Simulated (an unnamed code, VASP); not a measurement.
# Be72H143 (V_H1): VASP beside the unnamed code

Wanted: the spread between two codes on one cell, functional and k mesh. The cell is taken from a series of runs on this material, whose earlier steps may have relaxed, scaled, displaced or heated it; both programs get it as it stands.

Calculated with the unnamed code; plane waves, with VASP 6.6.1 beside it; PBEsol.

## (1) The starting structure

The cell holds 215 atoms: 72 Be and 143 H. Cell: a = 11.980 Å, b = 12.225 Å, c = 12.225 Å, α = 76.1°, β = 70.9°, γ = 70.9°. It derives from BeH2 (BeH2 (Ibam)). Nearest the centre at fractional (0.610, 0.532, 0.378): Be27 at 0.92 Å, Be37 at 1.01 Å, H146 at 2.01 Å, H174 at 2.06 Å, H136 at 2.27 Å, H155 at 2.36 Å, H173 at 2.46 Å, H126 at 2.50 Å.

## (2) the unnamed code: single point, PBEsol

The unnamed code runs on its default PAW (the set named soft_2) files.

A single point takes one fixed geometry, so differences don't come from the geometry; what else differs is listed under the comparison.

The input, input.yaml:

```yaml
crystal:
  lattice:
    - [11.97997845, 0.0, 0.0]
    - [3.99332615, -8.75735955, 7.53777216]
    - [3.99332615, -8.75735955, -7.53777216]
  atoms:
    - { symbol: Be, position: [0.16491836124, 0.1258389957, 0.37529866887] }
    - { symbol: Be, position: [0.16627543444, 0.37519746987, 0.12486644346] }
    - { symbol: Be, position: [0.2638083654, 0.4152749657, 0.41466165992] }
    - { symbol: Be, position: [0.18229414957, 0.16623989697, 0.16609830277] }
    - { symbol: Be, position: [0.14934392746, 0.33500032698, 0.3338322452] }
    - { symbol: Be, position: [0.06928382927, 0.08472986627, 0.0845472083] }
    - { symbol: H, position: [0.21630335784, 0.37217648087, 0.2174590681] }
    - { symbol: H, position: [0.21512960649, 0.21884625622, 0.37140124477] }
    - { symbol: H, position: [0.05673777903, 0.46853149919, 0.12084360754] }
    - { symbol: H, position: [0.27605392805, 0.37873736382, 0.031892969] }
    - { symbol: H, position: [0.30648329315, 0.15932178235, 0.15829757554] }
    - { symbol: H, position: [0.14734132878, 0.41002630449, 0.4091116438] }
    - { symbol: H, position: [0.02532853432, 0.34242401612, 0.33959222485] }
    - { symbol: H, position: [0.18460696457, 0.09099085374, 0.09067976103] }
    - { symbol: H, position: [0.05399341401, 0.12478807998, 0.46792126225] }
    - { symbol: H, position: [0.27498017243, 0.03525661688, 0.37951229303] }
    - { symbol: H, position: [0.116032635, 0.28261324103, 0.12777708174] }
    - { symbol: H, position: [0.11460494891, 0.12986098623, 0.28221841575] }
    - { symbol: Be, position: [0.16581032211, 0.12548320794, 0.8746818011] }
    - { symbol: Be, position: [0.16695353488, 0.37488080167, 0.624280246] }
    - { symbol: Be, position: [0.26211303036, 0.4160811223, 0.91551204276] }
    - { symbol: Be, position: [0.18304164355, 0.16612587762, 0.66512200914] }
    - { symbol: Be, position: [0.15008801819, 0.33434013171, 0.8333228735] }
    - { symbol: Be, position: [0.07002691572, 0.08452085456, 0.58345985844] }
    - { symbol: H, position: [0.21712820411, 0.3714291766, 0.71721984725] }
    - { symbol: H, position: [0.21620211913, 0.21806066333, 0.8715432622] }
    - { symbol: H, position: [0.05710001877, 0.46819521481, 0.62128792224] }
    - { symbol: H, position: [0.2767497416, 0.37753100818, 0.53159111929] }
    - { symbol: H, position: [0.3068412305, 0.15963660381, 0.65797585284] }
    - { symbol: H, position: [0.14679671153, 0.40999249238, 0.90884948853] }
    - { symbol: H, position: [0.02630817538, 0.34114236909, 0.83930186084] }
    - { symbol: H, position: [0.18517871532, 0.09088477292, 0.59001261328] }
    - { symbol: H, position: [0.05568775168, 0.12259386033, 0.967902771] }
    - { symbol: H, position: [0.27558411386, 0.03234100364, 0.8782255192] }
    - { symbol: H, position: [0.11572597857, 0.28250852254, 0.62846897796] }
    - { symbol: H, position: [0.11609324116, 0.12884340393, 0.78162186594] }
    - { symbol: Be, position: [0.16744212187, 0.62611205317, 0.37465904717] }
    - { symbol: Be, position: [0.16589624264, 0.8754355846, 0.12549033097] }
    - { symbol: Be, position: [0.26566327846, 0.91651745281, 0.41280059981] }
    - { symbol: Be, position: [0.18387640294, 0.66611904489, 0.1659682804] }
    - { symbol: Be, position: [0.15058292179, 0.83606221785, 0.33449539419] }
    - { symbol: Be, position: [0.07190760565, 0.5844827099, 0.08308222891] }
    - { symbol: H, position: [0.21641102546, 0.87284097168, 0.2173124304] }
    - { symbol: H, position: [0.21630414075, 0.71940090747, 0.37188629809] }
    - { symbol: H, position: [0.05576688342, 0.96816361362, 0.12121320423] }
    - { symbol: H, position: [0.27557285142, 0.87892606944, 0.03215288107] }
    - { symbol: H, position: [0.3078091307, 0.65948808185, 0.15917109008] }
    - { symbol: H, position: [0.14738480423, 0.9130065328, 0.40863654463] }
    - { symbol: H, position: [0.02635633587, 0.8438909618, 0.34003484309] }
    - { symbol: H, position: [0.18686189381, 0.59054429583, 0.09036470638] }
    - { symbol: H, position: [0.05703038335, 0.62209400351, 0.46720034215] }
    - { symbol: H, position: [0.27652564194, 0.53233275564, 0.37823162364] }
    - { symbol: H, position: [0.1166808196, 0.78216819054, 0.12820625517] }
    - { symbol: H, position: [0.11689194825, 0.62898117396, 0.28209803839] }
    - { symbol: Be, position: [0.16766875619, 0.62544596021, 0.87318622256] }
    - { symbol: Be, position: [0.1673285533, 0.87570405817, 0.62287204296] }
    - { symbol: Be, position: [0.26143660176, 0.91602643228, 0.91595211863] }
    - { symbol: Be, position: [0.18530531718, 0.666343921, 0.66397156821] }
    - { symbol: Be, position: [0.14976378018, 0.83457095498, 0.8330500769] }
    - { symbol: Be, position: [0.071803449, 0.58435636567, 0.58315751749] }
    - { symbol: H, position: [0.21586764843, 0.87278025836, 0.71703417098] }
    - { symbol: H, position: [0.21714238296, 0.71846979585, 0.87056914728] }
    - { symbol: H, position: [0.05632030946, 0.96812985623, 0.62113898511] }
[... 48 lines left out ...]
    - { symbol: Be, position: [0.59325989429, 0.91050200752, 0.41605685066] }
    - { symbol: Be, position: [0.51788415748, 0.6607094635, 0.16851511855] }
    - { symbol: Be, position: [0.47733327863, 0.82339891119, 0.33742293028] }
    - { symbol: Be, position: [0.40535865636, 0.58296150634, 0.08409295998] }
    - { symbol: H, position: [0.54761392425, 0.86859709332, 0.22306956475] }
    - { symbol: H, position: [0.55954091833, 0.70724752643, 0.36588535285] }
    - { symbol: H, position: [0.39031935718, 0.96617626188, 0.12202241862] }
    - { symbol: H, position: [0.60832492559, 0.8746726731, 0.034533667] }
    - { symbol: H, position: [0.64143849406, 0.65835856742, 0.15956330605] }
    - { symbol: H, position: [0.48001089957, 0.89531439199, 0.41508966147] }
    - { symbol: H, position: [0.35523056046, 0.84345306557, 0.33770419998] }
    - { symbol: H, position: [0.52154189688, 0.59056892272, 0.08694129166] }
    - { symbol: H, position: [0.38649367417, 0.63048294392, 0.4658772613] }
    - { symbol: H, position: [0.44866456694, 0.77806607598, 0.13456675626] }
    - { symbol: H, position: [0.45291122474, 0.61532920118, 0.28197932808] }
    - { symbol: Be, position: [0.49955585837, 0.62364796282, 0.8753202392] }
    - { symbol: Be, position: [0.49991082924, 0.87394347872, 0.62589341285] }
    - { symbol: Be, position: [0.59439205396, 0.91399924931, 0.91818055113] }
    - { symbol: Be, position: [0.51624030745, 0.66543491799, 0.66620891486] }
    - { symbol: Be, position: [0.48302983746, 0.83304006367, 0.83437967997] }
    - { symbol: Be, position: [0.40786089937, 0.58230271426, 0.57857506198] }
    - { symbol: H, position: [0.55028747576, 0.87099948674, 0.71866015275] }
    - { symbol: H, position: [0.54968774489, 0.71657298335, 0.87154911278] }
    - { symbol: H, position: [0.3897530202, 0.96713130331, 0.62478452484] }
    - { symbol: H, position: [0.60934191081, 0.87746222315, 0.53257137579] }
    - { symbol: H, position: [0.6398947342, 0.66053586862, 0.65979912149] }
    - { symbol: H, position: [0.47959008549, 0.90751844331, 0.91084960559] }
    - { symbol: H, position: [0.35908199787, 0.83998845081, 0.84070924551] }
    - { symbol: H, position: [0.52156740984, 0.59159914515, 0.58769216707] }
    - { symbol: H, position: [0.38958117301, 0.62057106897, 0.96815421134] }
    - { symbol: H, position: [0.60912562714, 0.53063504436, 0.88030908882] }
    - { symbol: H, position: [0.44790290338, 0.78172389776, 0.63165684433] }
    - { symbol: H, position: [0.45089046481, 0.62505299721, 0.78215349496] }
    - { symbol: Be, position: [0.82764340382, 0.12932505224, 0.3760929931] }
    - { symbol: Be, position: [0.83368007347, 0.37637806783, 0.12437455686] }
    - { symbol: Be, position: [0.92913727208, 0.41849256842, 0.41550136592] }
    - { symbol: Be, position: [0.84707780027, 0.16785794662, 0.16722874275] }
    - { symbol: Be, position: [0.80942918888, 0.34516180414, 0.33341179198] }
    - { symbol: Be, position: [0.73587444744, 0.08422704103, 0.08499072435] }
    - { symbol: H, position: [0.8832030605, 0.37465992964, 0.21722118524] }
    - { symbol: H, position: [0.86937973147, 0.2270022553, 0.37608146841] }
    - { symbol: H, position: [0.72461731578, 0.4684648237, 0.11639255478] }
    - { symbol: H, position: [0.94420571163, 0.37739995438, 0.03131482501] }
    - { symbol: H, position: [0.97142185301, 0.15995767138, 0.16086348083] }
    - { symbol: H, position: [0.81188318583, 0.41874197455, 0.40803958009] }
    - { symbol: H, position: [0.68447863697, 0.36625204351, 0.33381758754] }
    - { symbol: H, position: [0.85055605039, 0.09192163793, 0.09176789668] }
    - { symbol: H, position: [0.71989479353, 0.11958147515, 0.46851909135] }
    - { symbol: H, position: [0.9396104612, 0.03717275379, 0.37663379761] }
    - { symbol: H, position: [0.78208221866, 0.28433832196, 0.12852872565] }
    - { symbol: H, position: [0.77795704475, 0.13299407984, 0.28294484726] }
    - { symbol: Be, position: [0.83228818988, 0.12544977346, 0.87496919711] }
    - { symbol: Be, position: [0.83281497201, 0.37549942274, 0.62504355677] }
    - { symbol: Be, position: [0.92883900865, 0.41619477376, 0.91553155132] }
    - { symbol: Be, position: [0.84885526323, 0.16644729271, 0.66563431007] }
    - { symbol: Be, position: [0.81614788146, 0.3340466128, 0.83430718295] }
    - { symbol: Be, position: [0.73642186801, 0.08464272115, 0.58335363363] }
    - { symbol: H, position: [0.88298427906, 0.37157749899, 0.71805725833] }
    - { symbol: H, position: [0.8831019599, 0.21783779548, 0.87168429871] }
    - { symbol: H, position: [0.72320969729, 0.46885704531, 0.62218867866] }
    - { symbol: H, position: [0.94268917627, 0.37859180906, 0.53199059438] }
    - { symbol: H, position: [0.97251632436, 0.15930530104, 0.66035635871] }
    - { symbol: H, position: [0.81354116918, 0.40964029092, 0.90947476033] }
    - { symbol: H, position: [0.69241227187, 0.3399559905, 0.84140552896] }
    - { symbol: H, position: [0.85173164518, 0.09151805856, 0.58969033639] }
    - { symbol: H, position: [0.72266513781, 0.12201156334, 0.96822730736] }
    - { symbol: H, position: [0.94224719773, 0.03243389233, 0.87826512711] }
    - { symbol: H, position: [0.78248347917, 0.28297497011, 0.62814371822] }
    - { symbol: H, position: [0.78206472117, 0.12900236049, 0.7820961337] }
    - { symbol: Be, position: [0.83422239024, 0.62612267669, 0.37496290652] }
    - { symbol: Be, position: [0.83247928823, 0.87501057432, 0.12577284027] }
    - { symbol: Be, position: [0.92796227118, 0.91955972821, 0.41512745369] }
    - { symbol: Be, position: [0.85060765681, 0.66586981918, 0.16569967065] }
    - { symbol: Be, position: [0.81664156535, 0.83428308485, 0.33486592149] }
    - { symbol: Be, position: [0.73882319593, 0.58447205181, 0.08273626191] }
    - { symbol: H, position: [0.88271837952, 0.87223068634, 0.21819945379] }
    - { symbol: H, position: [0.88591924075, 0.71833956646, 0.37051784829] }
    - { symbol: H, position: [0.72250161492, 0.96758816188, 0.12180679474] }
    - { symbol: H, position: [0.94230137178, 0.87895808775, 0.03257952558] }
    - { symbol: H, position: [0.97434960018, 0.660513945, 0.15826145318] }
    - { symbol: H, position: [0.81335208259, 0.91046693429, 0.40967066231] }
    - { symbol: H, position: [0.69478215958, 0.83537265537, 0.34245861335] }
    - { symbol: H, position: [0.85401447768, 0.5902429975, 0.08995715302] }
    - { symbol: H, position: [0.72411717418, 0.62261849611, 0.46780921235] }
    - { symbol: H, position: [0.94484093012, 0.53418047713, 0.37978338842] }
    - { symbol: H, position: [0.78306089225, 0.78185698038, 0.12857129086] }
    - { symbol: H, position: [0.78504575322, 0.62716715035, 0.28199946628] }
    - { symbol: Be, position: [0.83383736774, 0.62613363991, 0.87406750847] }
    - { symbol: Be, position: [0.83291101108, 0.87639511007, 0.62479278641] }
    - { symbol: Be, position: [0.92813541816, 0.91614995914, 0.9163062687] }
    - { symbol: Be, position: [0.85055778319, 0.66684305614, 0.6653303895] }
    - { symbol: Be, position: [0.81646942957, 0.83439879825, 0.83405544896] }
    - { symbol: Be, position: [0.73772677302, 0.5850508278, 0.58421935345] }
    - { symbol: H, position: [0.88298571064, 0.87248428848, 0.71794050657] }
    - { symbol: H, position: [0.88488562334, 0.71834505652, 0.87030813502] }
    - { symbol: H, position: [0.72210296353, 0.96832001982, 0.62375212483] }
    - { symbol: H, position: [0.9422316844, 0.8820312502, 0.53164524187] }
    - { symbol: H, position: [0.97429742866, 0.6599895269, 0.65906491882] }
    - { symbol: H, position: [0.8128821828, 0.90952892395, 0.91018699417] }
    - { symbol: H, position: [0.6928043686, 0.83946773124, 0.84155759627] }
    - { symbol: H, position: [0.85321326041, 0.59075749982, 0.59077526402] }
    - { symbol: H, position: [0.72385174228, 0.62422304388, 0.9668679525] }
    - { symbol: H, position: [0.94314754082, 0.53248244875, 0.87797572829] }
    - { symbol: H, position: [0.78401961671, 0.78288708314, 0.62723974623] }
    - { symbol: H, position: [0.78347514952, 0.62942340529, 0.7815233449] }
  host:
    repeats: [3, 2, 2]
    atoms:
      - { symbol: Be, position: [0.5, 0.25, 0.75] }
      - { symbol: Be, position: [0.5, 0.75, 0.25] }
      # ... 16 more atoms of the perfect host
basis:
  ecutwfc: 420
  xc_grid: 2
hamiltonian:
  xc: pbesol
kpoints:
  mp_grid: { grid: [1, 1, 1] }
magnetization:
  spin_polarized: true
  initial_magnetization: 1
  spin_locking: { lock_magnetization: hard }
scf:
  occupations: { method: fermi_dirac, width: 0.01 }
  max_iter: 100
output:
  forces: true
  charged_corrections:
    epsilon: [3.63, 3.74, 3.59]
    static_epsilon: [4.37, 5.16, 5.26]
    defect_position: [0.610062, 0.532222, 0.378227]
checkpoint:
  read: "../q0_M1.relax_smeared.run"
  write: "../cc1.q0_M1.lm0.6.run"
  compress: false
  write_wavefunctions: false
  write_every: 100000
```

Run with:

```bash
$ dft run input.yaml --threads 4 --pin off --max-ram 7536MiB --backend cpu --events-out ev --progress --plain --runs-dir out
```

Numbers of over 12 decimals in the logs are rounded to 6 here.

The log of the run:

```text
Warning: checkpoint.read: the run can stay near the saved state's solution: 215 site(s) moved relative to the saved geometry (max |Δs| = 4.595e-2 fractional); the SCF starts from the saved state under `checkpoint.density_extrapolation: transplant`, in force with no word given; its orbitals are not used off its sites. A run without `checkpoint.read` takes nothing of the state. A lower free energy from it at the same positions (and U, V and field ramp, if any), with starting moments typed, shows a solution that this start missed, and an equal or higher one rules none out (checkpoint.read, Limitations, in the input reference)
Engine: dft, x86_64-unknown-linux-gnu
Pseudopotentials: kind: paw
Pseudopotential: Be, paw, valence charge 2, recommended cutoff 420 eV (normal), Be.paw
Pseudopotential: H, paw, valence charge 1, recommended cutoff 420 eV (normal), H.paw
Functional definition: PBEsol
  exchange = pbesol_x
  correlation = pbesol_c
Crystal: 215 atoms, lattice volume = 1581.620 Å³
Basis set: ecut = 420 eV, 30935 PW (Γ), exchange–correlation on 162×180×180 points (8 copies of the dense FFT grid, shifted against one another)
Bands: 359, of which v1, the nominal top of the filled ones, is band 144 counted from 1 (143 counted from 0)
Symmetry: 1 space group operations
Space group: P1 (ITA 1), of the structure as read, at distance tolerance 1.2e-4 Å
Magnetic group: BNS 1.1 (UNI 1), of the structure as read, at distance tolerance 1.2e-4 Å
k-points: 1
Non-local potential: Be, projectors of the file, l = 0: 2, l = 1: 2, l = 2: 1
Non-local potential: H, projectors of the file, l = 0: 2, l = 1: 1
PAW form: soft (Blöchl's): semilocal exchange-correlation on the pseudo side does not see the compensation charge
PAW frozen core: Be, regenerated for the run's functional, and the local potential with it (the file was generated under x = pbe(κ = 0.804, μ = 0.219515), c = pbe(β = 0.066725))
PAW one-centre angular grid: Be, 110 points (default); XC on 64 Gauss nodes
PAW one-centre angular grid: H, 110 points (default); XC on 64 Gauss nodes
Initial density: read from a saved state, or passed on in memory by an earlier SCF of this step, an earlier step, the calling program or the single point that the run made first, carried with its atoms to this geometry
Starting moments: Σ|m| = 1 μB on 215 of 215 sites; this step starts from the density that it was given
Initial wavefunctions: pseudopotential atomic-orbital guess
Functional: x = pbesol(κ = 0.804, μ = 0.123457), c = pbesol(β = 0.046)
iter 1 solved again at ethr=6.39e-4 eV; its pass at ethr=3.10e-3 eV (dr2=1.83e0 eV) is discarded
SCF iter   1: F=—  HF=-8744.068922 eV  |F-HF|=—  |Δ(HF+E_count)|=         —  Δρ=6.06e-3 (↑6.06e-3 ↓5.06e-3)  dr2=1.94e0  dr2_m=6.16e-2  M=1.000 μB ∫|m|=1.097 μB  β_m=0.30  ethr=6.39e-4  ⟨swp⟩=10.5  Hψ=7512  notcnv=0
preconditioner: auto → Resta (q_TF=auto, 2.053 Å⁻¹)  ε∞=2.8  [insulator: Δε(μ)=0.426 eV  Ē_g=11.921 eV  σ=0.010 eV  W_gap=1.00  n_scr=228 (ndim 8)  ℏωp=15.8 eV  f_vac=0.000  D(μ)=0.00/eV (n_scr^D=0)  ε∞_Penn≈2.8]
spin=Collinear: Resta preconditioning applied to the charge; magnetization (m = ρ↑ − ρ↓) channel mixes plain (no charge-response kernel on spin).
SCF iter   2: F=—  HF=-8743.814653 eV  |F-HF|=—  |Δ(HF+E_count)|=   2.54e-1  Δρ=4.07e-3 (↑4.07e-3 ↓3.21e-3)  dr2=6.03e-1  dr2_m=4.23e-2  M=1.000 μB ∫|m|=1.084 μB  β_m=0.49  ethr=6.39e-4  ⟨swp⟩=2.0  Hψ=975  notcnv=0  defer=2
SCF iter   3: F=—  HF=-8743.760113 eV  |F-HF|=—  |Δ(HF+E_count)|=   5.45e-2  Δρ=1.22e-3 (↑1.22e-3 ↓9.12e-4)  dr2=3.85e-2  dr2_m=5.50e-3  M=1.000 μB ∫|m|=1.082 μB  β_m=0.59  ethr=2.10e-4  ⟨swp⟩=3.5  Hψ=1059  notcnv=0  defer=119
SCF iter   4: F=—  HF=-8743.769159 eV  |F-HF|=—  |Δ(HF+E_count)|=   9.05e-3  Δρ=1.76e-4 (↑1.76e-4 ↓1.76e-4)  dr2=1.41e-3  dr2_m=1.78e-4  M=1.000 μB ∫|m|=1.080 μB  β_m=0.74  ethr=1.34e-5  ⟨swp⟩=3.0  Hψ=860  notcnv=0  defer=420
SCF iter   5: F=—  HF=-8743.770002 eV  |F-HF|=—  |Δ(HF+E_count)|=   8.43e-4  Δρ=4.48e-5 (↑3.20e-5 ↓4.48e-5)  dr2=1.07e-4  dr2_m=8.70e-6  M=1.000 μB ∫|m|=1.080 μB  β_m=0.85  ethr=4.91e-7  ⟨swp⟩=2.0  Hψ=560  notcnv=0  defer=420
SCF iter   6: F=—  HF=-8743.770078 eV  |F-HF|=—  |Δ(HF+E_count)|=   7.61e-5  Δρ=9.63e-6 (↑6.61e-6 ↓9.63e-6)  dr2=5.87e-6  dr2_m=3.40e-7  M=1.000 μB ∫|m|=1.079 μB  β_m=0.90  ethr=3.74e-8  ⟨swp⟩=2.0  Hψ=587  notcnv=0  defer=420
SCF iter   7: F=—  HF=-8743.769831 eV  |F-HF|=—  |Δ(HF+E_count)|=   2.47e-4  Δρ=2.11e-6 (↑1.56e-6 ↓2.11e-6)  dr2=2.38e-7  dr2_m=2.04e-8  M=1.000 μB ∫|m|=1.079 μB  β_m=0.94  ethr=2.04e-9  ⟨swp⟩=2.0  Hψ=762  notcnv=0  defer=420
SCF iter   8: F=—  HF=-8743.769832 eV  |F-HF|=—  |Δ(HF+E_count)|=   1.49e-7  Δρ=5.37e-7 (↑3.50e-7 ↓5.37e-7)  dr2=9.71e-9  dr2_m=1.72e-9  M=1.000 μB ∫|m|=1.079 μB  β_m=0.97  ethr=3.48e-11  ⟨swp⟩=13.0  Hψ=4691  notcnv=0
[...]
atom 178  H     -0.01174437     0.00746283     0.01106553
  atom 179  H     -0.00924385     0.01089776     0.00951991
  atom 180  Be     0.06071405     0.00661021     0.02434299
  atom 181  Be     0.01289936     0.01896235     0.02091106
  atom 182  Be    -0.00763015    -0.01499667    -0.02917868
  atom 183  Be     0.02654510     0.03902445     0.04571223
  atom 184  Be     0.05065887     0.04165968     0.01548029
  atom 185  Be     0.01135116     0.06408690     0.03561445
  atom 186  H     -0.00620249    -0.01461816    -0.01591415
  atom 187  H     -0.01888454    -0.00870310    -0.00194591
  atom 188  H     -0.00709473    -0.00749687    -0.00607233
  atom 189  H      0.00080504    -0.00646764    -0.01145444
  atom 190  H     -0.01491057    -0.01774573    -0.00513943
  atom 191  H     -0.01604831    -0.00613736     0.00031950
  atom 192  H     -0.07873401    -0.02519851     0.00665006
  atom 193  H     -0.00366404    -0.01084445    -0.01005659
  atom 194  H     -0.03314609     0.00803271     0.00372032
  atom 195  H     -0.01481226    -0.00209997     0.00586006
  atom 196  H     -0.01361939    -0.00389540    -0.01602506
  atom 197  H     -0.01141812    -0.00857124    -0.02490862
  atom 198  Be     0.01472324     0.00981368     0.00160500
  atom 199  Be     0.01001855     0.00042686    -0.03234787
  atom 200  Be    -0.00447932    -0.00588645     0.01062002
  atom 201  Be     0.00067218    -0.02073562    -0.01254675
[...]
atom 208  H      0.01163237     0.00389064     0.00452769
  atom 209  H     -0.00447397    -0.00092049     0.00020777
  atom 210  H     -0.00798020    -0.00297622    -0.00215992
  atom 211  H     -0.02109024     0.01910128     0.00825579
  atom 212  H     -0.01355856    -0.01803772    -0.01451670
  atom 213  H      0.00029595    -0.00551515     0.00171125
  atom 214  H     -0.00230867    -0.00047496     0.01221390
  atom 215  H     -0.00799125     0.00520024     0.00602175
  max |Σ_I F_I| component: 1.34e-5 eV/Å
--- Band table (eV) ---
  k-point 0 ↑: bands = [... 140 lower, -1.0053, -0.9490, -0.8280, -0.7575, 3.5112, 3.6997, 4.0463, 4.4341, ... 211 higher]
  k-point 0 ↓: bands = [... 140 lower, -1.0005, -0.9252, -0.7778, 0.9032, 3.8111, 4.0523, 4.1913, 4.4373, ... 211 higher]
```

Elapsed: 30 s, on 4 threads of Intel Xeon Platinum 8488C (Sapphire Rapids), shared host; peak memory 3.4 GiB.

In the SCF lines HF is the Harris–Foulkes energy and dr2 the Hartree energy of the density residual, in eV; the loop may stop once dr2 is under the threshold and the program's other checks hold. Hψ counts applications of the Hamiltonian.

[end of part 1 of 2]

[Lines on the potential files, build, host, timing and source positions are cut from VASP's logs without a mark.]

[Logs are printed without paths, hosts, clocks, repeated set-up lines and the standing remarks that a program may print on its own settings, such as how far it seeks lower states.]

[Hosts, paths, dates, database ids (printed as entryN), source tags and the programs' standing remarks are cut or masked in the printed files.]

[VASP runs that did not converge can be left out without a line of their own.]
